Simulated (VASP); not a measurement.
# MoP: structure and properties in VASP

How well does PBEsol reproduce what experiment finds for MoP? The cell is relaxed first, and properties follow on it. The steps: full relaxation (PBEsol), second relaxation, density, ELF and potential (PBEsol), band structure (PBEsol), total and projected DOS (PBEsol), zone-centre phonons (PBEsol) and bands along the symmetry lines (PBEsol + SOC). The start is a cell from a database of measured crystal structures.

Method: PBEsol; plane waves and PAW (Mo_sv, P), in the first sound run; inputs show where later runs differ, in VASP 6.6.1.

**What experiment says.**

For MoP, WC-type hexagonal (single crystal grown from Ge flux, 300 K), “Pressure-induced Superconductivity in the Three-component Fermion Topological Semimetal Molybdenum Phosphide” (2017, arxiv:1710.00472) gives, by single-crystal X-ray diffraction: lattice constant a (a = b, hexagonal cell) 3.2259 ± 0.0003 Å.

Report form: the programs' logs are mostly left out.

### 1. Starting point

Before any relaxation, the start is as follows. Symmetry: P-6m2, No. 187, hexagonal system. Conventional cell: a = 3.223 Å, b = 3.223 Å, c = 3.191 Å, α = 90.00°, β = 90.00°, γ = 120.00°. Mo has 6 P at 2.45 Å nearest. Nearest to P lie 6 Mo at 2.45 Å. Farther neighbours are not listed.

Coordinates:

```
Mo P
1.0
     3.22300    0.00000    0.00000
    -1.61150    2.79120    0.00000
     0.00000    0.00000    3.19100
Mo P
1 1
Direct
  0.00000 0.00000 0.00000
  0.33333 0.66667 0.50000
```

### 2. Full relaxation (PBEsol)

The start need not lie at this functional's minimum. ISIF = 3 frees volume, shape and positions, and EDIFFG sets the threshold on forces and stress at which the search stops. PBEsol restores the gradient expansion of exchange and is tuned for the cells of solids.

Contents of INCAR:

```
SYSTEM = MoP
PREC = Accurate
ENCUT = 400
EDIFF = 1E-06
NELM = 100
ISMEAR = 0
SIGMA = 0.05
LREAL = .FALSE.
ALGO = Normal
GGA = PS
NBANDS = 15
LASPH = .TRUE.
LORBIT = 11
LWAVE = .FALSE.
LCHARG = .FALSE.
KPAR = 2
IBRION = 2
NSW = 60
ISIF = 3
EDIFFG = -0.01
```

Contents of POSCAR:

```
MoP
1.0
    3.2230000000      0.0000000000      0.0000000000
   -1.6115000000      2.7911998764      0.0000000000
    0.0000000000      0.0000000000      3.1910000000
Mo P
1 1
Direct
    0.0000000000      0.0000000000      0.0000000000
    0.3333333333      0.6666666667      0.5000000000
```

Contents of KPOINTS:

```
Automatic mesh
0
Gamma
8 8 7
0 0 0
```

Potentials, in the order of the species: Mo_sv and P (PBE family, release 64).

Run with:

```
$ mpirun -np 2 vasp_std
```

The job ended after 8.8 s (2 MPI ranks of Intel Xeon 6975P-C (Granite Rapids), shared host; peak memory 0.26 GiB; 17 s of CPU time).

This run has no spin polarisation. Its electron count is odd, so without a moment it is a metal by construction. The k-mesh is coarse for a metal. The PAW data sets were made with PBE, which is usual practice but a small mismatch for other functionals. The run keeps the 12 symmetry operations of its start, so it cannot find a distortion of lower symmetry.

Step by step:

```
step  energy less that of the first step (eV)  largest force (eV/Å)  pressure (GPa)  volume (Å³)
   1                                   0.0000                0.0000           -3.87        28.71
   2                                   0.0197                0.0000            9.00        27.29
   3                                  -0.0058                0.0000           -0.01        28.24
   4                                  -0.0058                0.0000            0.05        28.23
   5                                  -0.0061                0.0000            0.03        28.21
```

```csv
"conventional cell, symmetrised",before,after,change
a (Å),3.223,3.198,-0.8 %
b (Å),3.223,3.198,-0.8 %
c (Å),3.191,3.184,-0.2 %
volume (Å³/atom),14.35,14.11,-1.7 %
```

The relaxed structure:

```cif
data_structure
_symmetry_space_group_name_H-M 'P 1'
_symmetry_Int_Tables_number 1
_cell_length_a 3.1985
_cell_length_b 3.1985
_cell_length_c 3.1842
_cell_angle_alpha 90.000
_cell_angle_beta 90.000
_cell_angle_gamma 120.000
_cell_volume 28.21
loop_
_atom_site_label
_atom_site_type_symbol
_atom_site_fract_x
_atom_site_fract_y
_atom_site_fract_z
_atom_site_occupancy
Mo1 Mo 0.00000 0.00000 0.00000 1
P2 P 0.33333 0.66667 0.50000 1
```

This step gave:

| Item | Value |
| --- | --- |
| electrons | 19 |
| bands | 15 |
| irreducible k-points | 40 |
| symmetry operations | 12 |
| free energy (TOTEN) | -19.06 eV |
| energy at zero smearing | -19.06 eV |
| Fermi energy | 12.19 eV |
| pressure | 0.03341 GPa |
| metallic | yes |
| SCF cycles over all ionic steps | 36 |

It ends with forces that vanish by symmetry and a pressure of 0.03 GPa. The volume lies -1.7 % from that of the database's start, which holds the thermal and zero-point expansion of its experiment.

### 3. Second relaxation

A relaxation keeps the plane waves of the cell it began with, so it is repeated from the new cell, on a basis made for it.

INCAR is that of step 2.

Contents of POSCAR:

```
MoP
1.0
    3.1984680691      0.0000000000      0.0000000000
   -1.5992340345      2.7699546010      0.0000000000
    0.0000000000      0.0000000000      3.1842268865
Mo P
1 1
Direct
    0.0000000000      0.0000000000      0.0000000000
    0.3333333333      0.6666666667      0.5000000000
```

KPOINTS is that of step 2.

Run with:

```
$ mpirun -np 2 vasp_std
```

Elapsed: 4.6 s, on 2 MPI ranks; peak memory 0.26 GiB; 8.1 s of CPU time.

Little changed from the start: no atom moved by 0.005 Å and no cell edge by 0.1 %.

This step gave:

```yaml
pressure: 0.05277 GPa
scf_cycles_over_all_ionic_steps: 16
```

It ends with forces that vanish by symmetry and a pressure of 0.05 GPa. The volume moved by under 0.01 %, so the volume is settled.

### 4. Density, ELF and potential (PBEsol)

A single point on the relaxed cell gives a clean self-consistent state, with density, ELF and potential written out.

Changes to INCAR since step 3:

```diff
@@ -14,7 +14,5 @@
 LWAVE = .FALSE.
-LCHARG = .FALSE.
-KPAR = 2
-IBRION = 2
-NSW = 60
-ISIF = 3
-EDIFFG = -0.01
+LCHARG = .TRUE.
+ISIF = 2
+LELF = .TRUE.
+LVHAR = .TRUE.
```

Contents of POSCAR:

```
MoP
1.0
    3.1992169791      0.0000000000      0.0000000000
   -1.5996084895      2.7706031761      0.0000000000
    0.0000000000      0.0000000000      3.1824199546
Mo P
1 1
Direct
    0.0000000000      0.0000000000      0.0000000000
    0.3333333333      0.6666666667      0.5000000000
```

KPOINTS is that of step 3.

Run with:

```
$ mpirun -np 2 vasp_std
```

Elapsed: 3.2 s, on 2 MPI ranks; peak memory 0.23 GiB; 5.4 s of CPU time.

This step gave:

| Property | Result |
| --- | --- |
| SCF cycles | 12 |
| bands | 16 |
| pressure | 0.05072 GPa |

Valence electrons inside each PAW sphere by angular momentum. Sphere charges, by row:

| atom | s (e) | p (e) | d (e) | tot (e) |
| --- | --- | --- | --- | --- |
| Mo1 | 2.28 | 6.202 | 4.16 | 12.64 |
| P2 | 1.011 | 1.512 | 0 | 2.523 |

Valence density in the ac plane at fractional y = 0.000, with atoms of Mo within 0.2 Å of it. It is the smooth field of the valence electrons, not physical close to the nuclei.

Ten even steps from '_' (0.2 e/Å³) to '@' (7.5 e/Å³):
```
@@@@##==..______________..==##@@
%%##++--..______________..--++##
====::..__________________..::==
......______________________....
________________________________
________________________________
________________________________
________________________________
________________________________
________________________________
________________________________
......______________________....
====::..__________________..::==
%%##++--..______________..--++##
@@@@##==..______________..==##@@
@@@@%%==..______________..==%%@@
```
Columns run along a (3.2 Å), rows up along c (3.2 Å). Atoms in or near the plane, at fractional coordinates: Mo at (0.00, 0.00).

Electrostatic potential energy in the ac plane at fractional y = 0.000, with atoms of Mo within 0.2 Å of it. With pseudopotentials it is smooth inside the atoms' cores, unlike the true potential.

Ten even steps from '_' (-67 eV) to '@' (0 eV):
```
______::==##@@@@@@@@@@##==::____
____..--++%%@@@@@@@@@@%%++--..__
::::--++##@@@@@@@@@@@@@@##++--::
====++##%%@@@@@@@@@@@@@@%%##++==
####%%@@@@@@@@@@@@@@@@@@@@@@%%##
@@@@@@@@@@@@@@@@@@@@@@@@@@@@@@@@
@@@@@@@@@@@@@@%%%%%%@@@@@@@@@@@@
@@@@@@@@@@@@@@%%%%%%@@@@@@@@@@@@
@@@@@@@@@@@@@@%%%%%%@@@@@@@@@@@@
@@@@@@@@@@@@@@@@@@@@@@@@@@@@@@@@
####%%@@@@@@@@@@@@@@@@@@@@@@%%##
====++##%%@@@@@@@@@@@@@@%%##++==
::::--++##@@@@@@@@@@@@@@##++--::
____..--++%%@@@@@@@@@@%%++--..__
______::==##@@@@@@@@@@##==::____
______::==##@@@@@@@@@@##==::____
```
Columns run along a (3.2 Å; values clipped at the 3rd and 97th percentile), rows up along c (3.2 Å). Atoms in or near the plane, at fractional coordinates: Mo at (0.00, 0.00).

ELF in the ac plane at fractional y = 0.000, with atoms of Mo within 0.2 Å of it. It is the smooth field of the valence electrons, not physical close to the nuclei.

Ten even steps from '0' (0.14) to '9' (0.74):
```
4699611232116996
8998411343114899
9985213555312589
5542135777531245
0001257888752100
0012578888875210
1124688888886421
2235788888887532
1124688888886421
0012578888875210
0001257888752100
5542135777531245
9985213555312589
8998411343114899
4699611232116996
1489610232016984
```
Columns run along a (3.2 Å), rows up along c (3.2 Å). Atoms in or near the plane, at fractional coordinates: Mo at (0.00, 0.00).

In this run the pressure is 0.05 GPa, small enough to go on.

### 5. Band structure (PBEsol)

Levels along the symmetry lines show where the bands peak and cross; KPOINTS_OPT computes them in the converged potential.

Contents of INCAR:

```
SYSTEM = MoP
PREC = Accurate
ENCUT = 400
EDIFF = 1E-06
NELM = 100
ISMEAR = 0
SIGMA = 0.05
LREAL = .FALSE.
ALGO = Normal
GGA = PS
NBANDS = 21
LASPH = .TRUE.
LORBIT = 11
LWAVE = .FALSE.
LCHARG = .FALSE.
KPAR = 2
```

POSCAR is that of step 4.

KPOINTS is that of step 4.

Contents of KPOINTS_OPT:

```
Line mode
16
Line-mode
Reciprocal
  0.00000000   0.00000000   0.00000000 GAMMA
  0.50000000   0.00000000   0.00000000 M

  0.50000000   0.00000000   0.00000000 M
  0.33333333   0.33333333   0.00000000 K

  0.33333333   0.33333333   0.00000000 K
  0.00000000   0.00000000   0.00000000 GAMMA

  0.00000000   0.00000000   0.00000000 GAMMA
  0.00000000   0.00000000   0.50000000 A

  0.00000000   0.00000000   0.50000000 A
  0.50000000   0.00000000   0.50000000 L

  0.50000000   0.00000000   0.50000000 L
  0.33333333   0.33333333   0.50000000 H

  0.33333333   0.33333333   0.50000000 H
  0.00000000   0.00000000   0.50000000 A

  0.50000000   0.00000000   0.50000000 L
  0.50000000   0.00000000   0.00000000 M

  0.33333333   0.33333333   0.00000000 K
  0.33333333   0.33333333   0.50000000 H
```

Run with:

```
$ mpirun -np 2 vasp_std
```

The job ended after 7.4 s (2 MPI ranks; peak memory 0.28 GiB; 14 s of CPU time).

Spin-orbit coupling is off here; it would split degenerate levels.

This step gave:

```
SCF cycles : 11
bands      : 21
pressure   : 0.02644 GPa
```

The electronic bands at the labelled points (eV, zero at the Fermi level; # counts the bands kept):

```
          point     #2     #3     #4     #5     #6    #7    #8    #9
              Γ  -3.43  -3.43  -0.82   0.19   0.19  4.14  4.14  5.51
0.47 of the way  -3.53  -3.01  -2.61  -0.16   1.82  2.81  3.01  7.06
              M  -4.14  -3.96  -1.32  -0.54   1.68  2.37  4.61  6.05
0.47 of the way  -4.48  -4.05  -1.11  -1.09   1.04  1.91  5.64  7.19
              K  -5.45  -3.94  -1.69  -0.15   0.63  0.70  6.93  8.86
0.53 of the way  -3.52  -3.24  -2.52  -0.43   1.51  2.49  3.67  8.05
              Γ  -3.43  -3.43  -0.82   0.19   0.19  4.14  4.14  5.51
0.47 of the way  -3.06  -3.06  -1.22  -1.22  -0.55  4.37  4.37  6.17
              A  -2.82  -2.82  -1.83  -1.83   1.21  2.91  2.91  7.89
0.47 of the way  -3.96  -3.77  -2.42  -0.71   1.55  2.44  4.76  8.87
              L  -5.45  -4.58  -1.18   1.40   1.77  3.56  5.07  6.13
0.47 of the way  -6.10  -3.79  -1.47   1.67   2.38  3.40  4.72  5.77
              H  -5.85  -3.35  -1.48   1.48   3.36  4.19  4.26  4.99
0.53 of the way  -4.69  -3.52  -2.54  -0.24   1.62  2.45  5.23  8.79
              A  -2.82  -2.82  -1.83  -1.83   1.21  2.91  2.91  7.89
      jump to L  -5.45  -4.58  -1.18   1.40   1.77  3.56  5.07  6.13
0.53 of the way  -4.86  -3.46  -2.27   1.11   1.43  3.17  3.63  6.51
              M  -4.14  -3.96  -1.32  -0.54   1.68  2.37  4.61  6.05
      jump to K  -5.45  -3.94  -1.69  -0.15   0.63  0.70  6.93  8.86
0.53 of the way  -5.22  -5.20  -1.75   1.10   2.27  2.43  5.17  6.85
              H  -5.85  -3.35  -1.48   1.48   3.36  4.19  4.26  4.99
```

Of the projections kept (Mo, P), the largest for each band there; the rest of the weight can lie on other orbitals:

| point | #2 | #3 | #4 | #5 | #6 | #7 | #8 | #9 |
| --- | --- | --- | --- | --- | --- | --- | --- | --- |
| Γ | Mo 0.75 | Mo 0.75 | P 0.84 | Mo 1.00 | Mo 1.00 | P 0.55 | P 0.55 | P 0.69 |
| M | Mo 0.70 | Mo 0.99 | P 0.71 | Mo 1.00 | Mo 0.96 | Mo 0.91 | Mo 0.50 | Mo 0.54 |
| K | P 0.57 | Mo 0.66 | Mo 1.00 | Mo 0.83 | Mo 0.87 | Mo 0.89 | Mo 0.59 | Mo 0.92 |
| Γ | Mo 0.75 | Mo 0.75 | P 0.84 | Mo 1.00 | Mo 1.00 | P 0.55 | P 0.55 | P 0.69 |
| A | Mo 0.77 | Mo 0.77 | Mo 1.00 | Mo 1.00 | Mo 0.92 | P 0.70 | P 0.70 | P 0.74 |
| L | P 0.69 | Mo 0.68 | Mo 0.82 | Mo 1.00 | Mo 1.00 | Mo 0.70 | Mo 0.98 | Mo 0.95 |

There is no gap at this level.

### 6. Total and projected DOS (PBEsol)

Here the states are counted by energy and projected on the atoms. The mesh is finer than in the run before.

Changes to INCAR since step 5:

```diff
@@ -5,3 +5,3 @@
 NELM = 100
-ISMEAR = 0
+ISMEAR = -5
 SIGMA = 0.05
@@ -16 +16,2 @@
 KPAR = 2
+NEDOS = 2001
```

POSCAR is that of step 5.

Contents of KPOINTS:

```
Automatic mesh
0
Gamma
12 12 10
0 0 0
```

Run with:

```
$ mpirun -np 2 vasp_std
```

Elapsed: 8.2 s, on 2 MPI ranks; peak memory 0.31 GiB; 15 s of CPU time.

With tetrahedra the forces and stress of a metal are not exact derivatives of the energy.

Numbers from this step:

* SCF cycles: 12
* irreducible k-points: 114
* free energy (TOTEN): -19.05 eV
* Fermi energy: 12.09 eV
* pressure: 0.05292 GPa
* DOS at the Fermi level: 0.7614 states/eV/cell

The density of states has structure finer than the step of the table below, so its rows give means over 1 eV, whole bins alone (the curve runs from -12.0 to 7.88 eV). Peaks (eV: height): total -11.2: 2.54, -3.8: 2.34, -2.2: 3.05, 1.7: 3.27; Mo d -3.6: 0.947, -2.2: 1.81, 1.7: 2.30, 3.4: 0.966; P p -6.4: 0.502, -3.8: 0.524, 1.8: 0.270, 4.5: 0.291; Mo p -11.3: 0.0625, -3.7: 0.0818, -1.7: 0.0655, 7.3: 0.0878; Mo s -6.4: 0.128, 4.8: 0.113, 5.2: 0.103, 7.4: 0.105.

States under -12.0 eV and over 7.9 eV are left out. The density of states by energy, zero at the Fermi level; means over each step; values in states/eV/cell:

| energy (eV) | total | Mo d | P p | Mo p | Mo s | P s |
| --- | --- | --- | --- | --- | --- | --- |
| -11 | 1.07 | 0.133 | 0.00474 | 0.0305 | 0.0138 | 0.530 |
| -10 | 0 | 0 | 0 | 0 | 0 | 0 |
| -9 | 0 | 0 | 0 | 0 | 0 | 0 |
| -8 | 0.0134 | 0.00133 | 0.00290 | 1.5e-4 | 0.00270 | 1.3e-4 |
| -7 | 0.798 | 0.170 | 0.180 | 0.0184 | 0.0669 | 0.00983 |
| -6 | 1.15 | 0.319 | 0.259 | 0.0345 | 0.0555 | 0.0160 |
| -5 | 1.23 | 0.403 | 0.274 | 0.0449 | 0.0275 | 0.0154 |
| -4 | 1.84 | 0.731 | 0.405 | 0.0577 | 0.0227 | 0.0105 |
| -3 | 0.987 | 0.492 | 0.191 | 0.0180 | 0.00230 | 0.00154 |
| -2 | 1.83 | 1.06 | 0.135 | 0.0513 | 0.0238 | 0.00310 |
| -1 | 0.622 | 0.435 | 0.0255 | 0.0110 | 0.00316 | 9.0e-4 |
| 0 | 0.832 | 0.625 | 0.0366 | 0.00990 | 0.00333 | 0.00208 |
| 1 | 1.13 | 0.790 | 0.0792 | 0.0155 | 0.0196 | 0.0196 |
| 2 | 1.86 | 1.29 | 0.146 | 0.0281 | 0.0365 | 0.0412 |
| 3 | 1.41 | 0.740 | 0.162 | 0.0284 | 0.0313 | 0.0982 |
| 4 | 1.08 | 0.445 | 0.218 | 0.0297 | 0.0443 | 0.0314 |
| 5 | 0.974 | 0.391 | 0.174 | 0.0258 | 0.0931 | 0.0107 |
| 6 | 0.629 | 0.226 | 0.0867 | 0.0239 | 0.0555 | 0.0114 |
| 7 | 0.969 | 0.160 | 0.0655 | 0.0627 | 0.0805 | 0.0315 |

The finer mesh and the other smearing move the Fermi level by -0.10 eV from the 8×8×7 run, one measure of the sampling error in the zero of the bands above. Of the states within 0.3 eV of the Fermi level, the largest shares in the PAW spheres are Mo d 75 %. The rest lies in smaller channels or between the spheres.

### 7. Zone-centre phonons (PBEsol)

Zone-centre modes test whether the atoms sit at a minimum within this cell. IBRION = 8 takes the force constants from linear response, which needs tightly converged orbitals.

Contents of INCAR:

```
SYSTEM = MoP
PREC = Accurate
ENCUT = 400
EDIFF = 1E-08
NELM = 100
ISMEAR = 1
SIGMA = 0.2
LREAL = .FALSE.
ALGO = Normal
GGA = PS
NBANDS = 15
LASPH = .TRUE.
LORBIT = 11
LWAVE = .FALSE.
LCHARG = .FALSE.
KPAR = 2
IBRION = 8
ISIF = 2
```

POSCAR is that of step 6.

Contents of KPOINTS:

```
Automatic mesh
0
Gamma
14 14 12
0 0 0
```

Run with:

```
$ mpirun -np 2 vasp_std
```

Run time: 2.5 min. Hardware: 2 MPI ranks; peak memory 0.98 GiB.

Energies printed during the response cycles are not total energies of the cell.

Numbers from this step:

```
bands                     : 15
irreducible k-points      : 168
pressure of the cell      : 0.04208 GPa
largest force of the cell : 0 eV/Å
```

The modes at Γ (shares of kinetic energy by element, %):

```csv
mode,frequency (cm⁻¹),symmetry,Mo %,P %
1,-0.1,acoustic,76,24
2,-0.1,acoustic,76,24
3,0.0,acoustic,76,24
4,410.3,A2'',24,76
5,410.9,E',24,76
6,410.9,E',24,76
```

Displacements in mode 4 (410.3 cm⁻¹), the largest set to 1:
```
Mo1  0.00  0.00 -0.32
P2   0.00  0.00  1.00
```

Displacements in mode 6 (410.9 cm⁻¹), the largest set to 1:
```
Mo1 -0.32 -0.22  0.00
P2   1.00  0.69  0.00
```

The three acoustic modes lie within 0.1 cm⁻¹ of zero, and all others are real. By the characters of their eigenvectors the optical modes sort into (cm⁻¹) Raman active: E' 411; infrared active: A2'' 410, E' 411.

[end of part 1 of 2]

[Lines on the potential files, build, host, timing and source positions are cut from VASP's logs without a mark.]

[Logs are printed without paths, hosts, clocks, repeated set-up lines and the standing remarks that a program may print on its own settings, such as how far it seeks lower states.]

[Hosts, paths, dates, database ids (printed as entryN), source tags and the programs' standing remarks are cut or masked in the printed files.]

[A measured line is paired with the nearest computed mode of its activity, which favours agreement.]

[In band tables of VASP the shares of atoms and orbitals are scaled to a sum of 1 inside the atoms' spheres.]
